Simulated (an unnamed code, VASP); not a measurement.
**Cross-check of MgF2 (Sellaite) between VASP and the unnamed code**

Wanted: the spread between two codes on one cell, functional and k mesh. The cell is taken from a series of runs on this material, whose earlier steps may have relaxed, scaled, displaced or heated it; both programs get it as it stands.

Calculated with the unnamed code; plane waves, with VASP 6.6.1 beside it; LDA.

## Step 1: Starting point

It takes space group P4_2/mnm (No. 136, tetragonal). Conventional cell: a = 4.656 Å, b = 4.656 Å, c = 3.061 Å, α = 90.00°, β = 90.00°, γ = 90.00°. Nearest to F lie 3 Mg at 2.00 Å. Nearest to Mg lie 6 F at 2.00 Å. Farther neighbours and most contacts between anions are not listed.

Structure file:

```xyz
6
Lattice="4.6556 0.0000 0.0000 0.0000 4.6556 0.0000 0.0000 0.0000 3.0606" Properties=species:S:1:pos:R:3 pbc="T T T"
F     1.4162    1.4162    0.0000
F     0.9116    3.7440    1.5303
F     3.2394    3.2394    0.0000
F     3.7440    0.9116    1.5303
Mg    0.0000    0.0000    0.0000
Mg    2.3278    2.3278    1.5303
```

## Step 2: VASP: zone-centre phonons, LDA

Second derivatives magnify differences that forces hide, and they need a tight electronic threshold.

Lines of VASP's logs that name or quote its potential files are left out.

File INCAR:

```
SYSTEM = MgF2
PREC = Accurate
ENCUT = 600
EDIFF = 1E-08
NELM = 120
ISMEAR = 0
SIGMA = 0.01
LREAL = .FALSE.
ALGO = Normal
GGA = CA
NBANDS = 22
LORBIT = 11
LWAVE = .FALSE.
LCHARG = .FALSE.
ISIF = 2
IBRION = 8
LEPSILON = .TRUE.
LASPH = .TRUE.
GGA_COMPAT = .FALSE.
EFERMI = MIDGAP
KPAR = 2
```

File POSCAR:

```
MgF2
1.0
    4.6556192126      0.0000000000      0.0000000000
    0.0000000000      4.6556192126      0.0000000000
    0.0000000000      0.0000000000      3.0605649684
F Mg
4 2
Direct
    0.3041890244      0.3041890244      0.0000000000
    0.1958109756      0.8041890244      0.5000000000
    0.6958109756      0.6958109756      0.0000000000
    0.8041890244      0.1958109756      0.5000000000
    0.0000000000      0.0000000000      0.0000000000
    0.5000000000      0.5000000000      0.5000000000
```

File KPOINTS:

```
Automatic mesh
0
Gamma
8 8 8
0 0 0
```

The projector-augmented-wave data sets are F and Mg (LDA family, release 64).

Command:

```console
> mpirun -np 2 vasp_std
```

Numbers of over 12 decimals in the logs are rounded to 6 here.

The log of the run:

```text
[banner, memory and clock lines left out]
running    2 mpi-ranks, on    1 nodes
 distrk:  each k-point on    1 cores,    2 groups
 distr:  one band on    1 cores,    1 groups

 POSCAR found type information on POSCAR F Mg
 POSCAR found :  2 types and       6 ions
 LDA part: xc-table for (Slater(with rela. corr.)+CA(PZ))
 , standard interpolation
 POSCAR, INCAR and KPOINTS ok, starting setup
 FFT: planning ... GRIDC
 FFT: planning ... GRID_SOFT
 FFT: planning ... GRID
 WAVECAR not read
 entering main loop
       N       E                     dE             d eps       ncg     rms          rms(c)
DAV:   1     0.196410761293E+03    0.19641E+03   -0.19308E+04  3404   0.153E+03
DAV:   2    -0.277020142547E+02   -0.22411E+03   -0.21464E+03  4228   0.331E+02
DAV:   3    -0.374648174355E+02   -0.97628E+01   -0.97372E+01  4104   0.684E+01
DAV:   4    -0.375246695895E+02   -0.59852E-01   -0.59844E-01  3714   0.617E+00
DAV:   5    -0.375249925173E+02   -0.32293E-03   -0.32291E-03  4110   0.448E-01    0.945E+00
DAV:   6    -0.350688668914E+02    0.24561E+01   -0.89203E+00  3882   0.221E+01    0.296E+00
DAV:   7    -0.350134781951E+02    0.55389E-01   -0.85248E-02  3468   0.218E+00    0.179E+00
DAV:   8    -0.349835131156E+02    0.29965E-01   -0.38080E-02  4038   0.220E+00    0.175E-01
DAV:   9    -0.349834265461E+02    0.86570E-04   -0.22390E-03  3816   0.363E-01    0.715E-02
DAV:  10    -0.349834382909E+02   -0.11745E-04   -0.19856E-04  3894   0.118E-01    0.482E-03
DAV:  11    -0.349834381394E+02    0.15144E-06   -0.45637E-06  3822   0.168E-02    0.227E-03
DAV:  12    -0.349834381479E+02   -0.84397E-08   -0.90023E-08  3984   0.246E-03
   1 F= -.34983438E+02 E0= -.34983438E+02  d E =0.000000E+00
 Linear response reoptimize wavefunctions to high precision
DAV:   1    -0.349834381353E+02    0.12567E-07   -0.80747E-08  3972   0.244E-03
DAV:   2    -0.349834381353E+02   -0.72760E-11   -0.28977E-10  2622   0.140E-04
 Linear response G [H, r] |phi>, progress :
  Direction:   1
       N       E                     dE             d eps       ncg     rms
RMM:   1    -0.112021637485E+03   -0.11202E+03    0.12653E+02  6629   0.949E+01
RMM:   2    -0.112468318176E+03   -0.44668E+00   -0.31357E+00  5501   0.123E+01
RMM:   3    -0.112475896340E+03   -0.75782E-02   -0.26005E-02  5867   0.907E-01
RMM:   4    -0.112476101546E+03   -0.20521E-03   -0.24370E-04  5939   0.839E-02
RMM:   5    -0.112476106529E+03   -0.49832E-05   -0.58079E-05  6011   0.101E-02
RMM:   6    -0.112476107895E+03   -0.13663E-05   -0.66732E-05  5733   0.222E-03
RMM:   7    -0.112476108076E+03   -0.18119E-06   -0.27761E-05  4538   0.142E-03
RMM:   8    -0.112476108277E+03   -0.20095E-06   -0.63547E-05  3745   0.134E-03
RMM:   9    -0.112476108095E+03    0.18183E-06   -0.70746E-05  3620   0.133E-03
RMM:  10    -0.112476108304E+03   -0.20898E-06   -0.68248E-05  3632   0.133E-03
 Linear response G [H, r] |phi>, progress :
  Direction:   2
       N       E                     dE             d eps       ncg     rms
RMM:   1    -0.112256062743E+03   -0.11226E+03    0.13405E+02  6565   0.948E+01
RMM:   2    -0.112384758153E+03   -0.12870E+00   -0.30742E+00  5540   0.127E+01
RMM:   3    -0.112391939497E+03   -0.71813E-02   -0.21886E-02  5944   0.876E-01
RMM:   4    -0.112392091905E+03   -0.15241E-03   -0.15140E-04  6055   0.816E-02
RMM:   5    -0.112392091480E+03    0.42449E-06    0.77096E-05  6135   0.102E-02
RMM:   6    -0.112392092941E+03   -0.14609E-05    0.67158E-05  5856   0.229E-03
RMM:   7    -0.112392091218E+03    0.17233E-05    0.25085E-04  4757   0.145E-03
RMM:   8    -0.112392092409E+03   -0.11907E-05    0.40898E-04  3852   0.135E-03
RMM:   9    -0.112392091262E+03    0.11464E-05    0.44049E-04  3751   0.135E-03
RMM:  10    -0.112392092066E+03   -0.80334E-06    0.47257E-04  3726   0.135E-03
 Linear response G [H, r] |phi>, progress :
  Direction:   3
       N       E                     dE             d eps       ncg     rms
RMM:   1    -0.112086289940E+03   -0.11209E+03    0.12169E+02  6330   0.928E+01
RMM:   2    -0.112285253209E+03   -0.19896E+00   -0.29033E+00  5358   0.117E+01
RMM:   3    -0.112294067422E+03   -0.88142E-02   -0.18977E-02  5693   0.826E-01
RMM:   4    -0.112294185216E+03   -0.11779E-03   -0.14659E-04  5877   0.704E-02
RMM:   5    -0.112294186473E+03   -0.12567E-05    0.51755E-07  5886   0.816E-03
RMM:   6    -0.112294186743E+03   -0.27009E-06    0.61838E-07  5546   0.195E-03
RMM:   7    -0.112294186508E+03    0.23497E-06   -0.20937E-04  4305   0.134E-03
RMM:   8    -0.112294186338E+03    0.16991E-06   -0.15654E-04  3555   0.128E-03
RMM:   9    -0.112294186697E+03   -0.35838E-06   -0.17193E-04  3547   0.128E-03
RMM:  10    -0.112294186662E+03    0.35070E-07   -0.16920E-04  3563   0.128E-03
 Linear response to external field (no local field effect), progress :
  Direction:   1
       N       E                     dE             d eps       ncg     rms          rms(c)
RMM:   1    -0.188512021230E+00   -0.18851E+00   -0.34167E-01  6518   0.219E+00
[...]
Direction:   3
       N       E                     dE             d eps       ncg     rms          rms(c)
RMM:   1    -0.201175781760E+00   -0.20118E+00   -0.38587E-01  6051   0.221E+00
RMM:   2    -0.199850981084E+00    0.13248E-02   -0.28392E-03  5355   0.340E-01
RMM:   3    -0.199859995374E+00   -0.90143E-05   -0.19797E-05  5625   0.236E-02
[...]
Direction:   3
       N       E                     dE             d eps       ncg     rms          rms(c)
RMM:   1    -0.201175781760E+00   -0.20118E+00   -0.38587E-01  6051   0.221E+00
RMM:   2    -0.199850977032E+00    0.13248E-02   -0.28391E-03  5347   0.340E-01    0.701E-01
RMM:   3    -0.194119870499E+00    0.57311E-02   -0.30305E-03  4836   0.405E-01    0.408E-01
RMM:   4    -0.201035655527E+00   -0.69158E-02   -0.62442E-03  5078   0.564E-01    0.381E-02
RMM:   5    -0.201901117783E+00   -0.86546E-03   -0.77508E-05  5728   0.701E-02    0.340E-03
RMM:   6    -0.201971843775E+00   -0.70726E-04   -0.47292E-07  5525   0.472E-03    0.169E-03
RMM:   7    -0.201988106011E+00   -0.16262E-04   -0.52267E-08  5528   0.184E-03    0.220E-04
RMM:   8    -0.201990602990E+00   -0.24970E-05    0.50370E-09  5146   0.255E-04    0.572E-05
RMM:   9    -0.201990666621E+00   -0.63631E-07    0.67596E-09  3566   0.940E-05    0.704E-06
 change of polarisation eV/A/(eV/A) component  3 :    -0.022    -0.018     0.377
 dielectric tensor                  component  3 :    -0.060    -0.048     2.028
 Linear response DOF=           4
 Linear response progress:
  Degree of freedom:   1/  4
       N       E                     dE             d eps       ncg     rms          rms(c)
RMM:   1    -0.533612438211E+00   -0.53361E+00    0.63980E-01 13474   0.465E+00
RMM:   2    -0.531268274926E+00    0.23442E-02   -0.55711E-03 12198   0.600E-01    0.965E-02
RMM:   3    -0.532460867969E+00   -0.11926E-02   -0.43915E-04 11054   0.141E-01    0.511E-02
RMM:   4    -0.534077280053E+00   -0.16164E-02   -0.43508E-04 11394   0.125E-01    0.105E-02
RMM:   5    -0.534070281468E+00    0.69986E-05   -0.15162E-05 12762   0.225E-02    0.407E-03
RMM:   6    -0.534028437400E+00    0.41844E-04   -0.75776E-07 13414   0.575E-03    0.722E-04
RMM:   7    -0.534042311175E+00   -0.13874E-04   -0.49713E-08 12623   0.114E-03    0.336E-04
RMM:   8    -0.534040299806E+00    0.20114E-05   -0.30590E-08 13428   0.394E-04    0.590E-05
RMM:   9    -0.534039989577E+00    0.31023E-06   -0.26807E-08 13746   0.916E-05    0.296E-05
RMM:  10    -0.534039976879E+00    0.12698E-07   -0.28431E-08 13336   0.633E-05    0.735E-06
RMM:  11    -0.534040091286E+00   -0.11441E-06   -0.29763E-08 13622   0.438E-05    0.255E-06
RMM:  12    -0.534040068410E+00    0.22876E-07   -0.30405E-08 13086   0.399E-05    0.398E-07
RMM:  13    -0.534040072855E+00   -0.44444E-08   -0.28937E-08  9075   0.369E-05    0.129E-07
 first order change of Fermi-energy  -0.33067E-01
 force on displaced ion       1 direction 1 :  -6.804  -3.728   0.000
 Born effective charge ion    1 direction 1 :  -0.985  -0.201   0.000
 Linear response progress:
  Degree of freedom:   2/  4
       N       E                     dE             d eps       ncg     rms          rms(c)
RMM:   1    -0.517956013907E+00   -0.51796E+00    0.66999E-01 11705   0.461E+00
RMM:   2    -0.516397860313E+00    0.15582E-02   -0.51711E-03 10656   0.580E-01    0.997E-02
RMM:   3    -0.517766408947E+00   -0.13685E-02   -0.35419E-04  9367   0.131E-01    0.541E-02
RMM:   4    -0.519633255823E+00   -0.18668E-02   -0.33476E-04  9679   0.114E-01    0.107E-02
RMM:   5    -0.519641210826E+00   -0.79550E-05   -0.71456E-06 11156   0.168E-02    0.129E-03
RMM:   6    -0.519606786805E+00    0.34424E-04   -0.17637E-07 10388   0.259E-03    0.586E-04
RMM:   7    -0.519606317512E+00    0.46929E-06   -0.41316E-08 11542   0.738E-04    0.568E-05
RMM:   8    -0.519605743221E+00    0.57429E-06   -0.22975E-09 11644   0.130E-04    0.259E-05
RMM:   9    -0.519605760903E+00   -0.17682E-07   -0.22117E-09 11811   0.634E-05    0.452E-06
RMM:  10    -0.519605767902E+00   -0.69989E-08   -0.33590E-09 10796   0.414E-05    0.107E-06
 first order change of Fermi-energy   0.24551E-03
 force on displaced ion       1 direction 3 :   0.002   0.002  -5.672
 Born effective charge ion    1 direction 3 :  -0.000  -0.000  -1.030
 Linear response progress:
  Degree of freedom:   3/  4
       N       E                     dE             d eps       ncg     rms          rms(c)
RMM:   1    -0.112513485577E-01   -0.11251E-01   -0.47584E-02 22146   0.939E-01
RMM:   2    -0.303294329876E-02    0.82184E-02   -0.28047E-03 12790   0.244E-01    0.456E-02
RMM:   3    -0.271226525625E-02    0.32068E-03   -0.21633E-04 13387   0.394E-02    0.302E-02
RMM:   4    -0.256796857520E-02    0.14430E-03   -0.10652E-04 13549   0.624E-02    0.578E-03
RMM:   5    -0.256274329507E-02    0.52253E-05   -0.20572E-06 12717   0.751E-03    0.361E-03
RMM:   6    -0.256054110590E-02    0.22022E-05   -0.17078E-07 13409   0.576E-03    0.544E-04
RMM:   7    -0.256089254655E-02   -0.35144E-06    0.14252E-07 13492   0.858E-04    0.270E-04
RMM:   8    -0.256112097108E-02   -0.22842E-06    0.57658E-08 13636   0.252E-04    0.530E-05
RMM:   9    -0.256118424855E-02   -0.63277E-07    0.30529E-08 13666   0.650E-05    0.197E-05
RMM:  10    -0.256121790754E-02   -0.33659E-07    0.19431E-08 13770   0.259E-05    0.409E-06
RMM:  11    -0.256122258800E-02   -0.46805E-08    0.75232E-09 13819   0.962E-06    0.116E-06
 first order change of Fermi-energy   0.35223E-05
 force on displaced ion       5 direction 1 : -10.242   0.290   0.000
 Born effective charge ion    5 direction 1 :   1.969   0.043   0.000
 Linear response progress:
  Degree of freedom:   4/  4
       N       E                     dE             d eps       ncg     rms          rms(c)
RMM:   1    -0.236500767845E-02   -0.23650E-02    0.26878E-03  8570   0.579E-01
RMM:   2    -0.220061228654E-02    0.16440E-03   -0.16090E-04  7422   0.875E-02    0.383E-02
RMM:   3    -0.217293257990E-02    0.27680E-04   -0.16687E-05  7867   0.256E-02    0.221E-02
RMM:   4    -0.216859232720E-02    0.43403E-05   -0.22092E-05  7849   0.286E-02    0.222E-03
RMM:   5    -0.216619660253E-02    0.23957E-05   -0.35825E-07  7930   0.380E-03    0.412E-04
RMM:   6    -0.216610026276E-02    0.96340E-07   -0.87384E-09  7977   0.400E-04    0.194E-04
RMM:   7    -0.216576382907E-02    0.33643E-06    0.11364E-10  8080   0.234E-04    0.245E-05
RMM:   8    -0.216579228437E-02   -0.28455E-07   -0.61058E-10  8138   0.317E-05    0.799E-06
RMM:   9    -0.216577744991E-02    0.14834E-07    0.14277E-10  8079   0.162E-05    0.712E-07
RMM:  10    -0.216577812814E-02   -0.67823E-09    0.21737E-10  5916   0.405E-06    0.155E-07
 first order change of Fermi-energy   0.16698E-04
 force on displaced ion       5 direction 3 :  -0.000  -0.000  -8.414
 Born effective charge ion    5 direction 3 :   0.000   0.000   2.059
 Born effective charges drift removed
 Linear response finished
```

(Continued in part 2 of 3.)

[Lines on the potential files, build, host, timing and source positions are cut from VASP's logs without a mark.]

[Logs are printed without paths, hosts, clocks, repeated set-up lines and the standing remarks that a program may print on its own settings, such as how far it seeks lower states.]

[Hosts, paths, dates, database ids (printed as entryN), source tags and the programs' standing remarks are cut or masked in the printed files.]

[VASP runs that did not converge can be left out without a line of their own.]
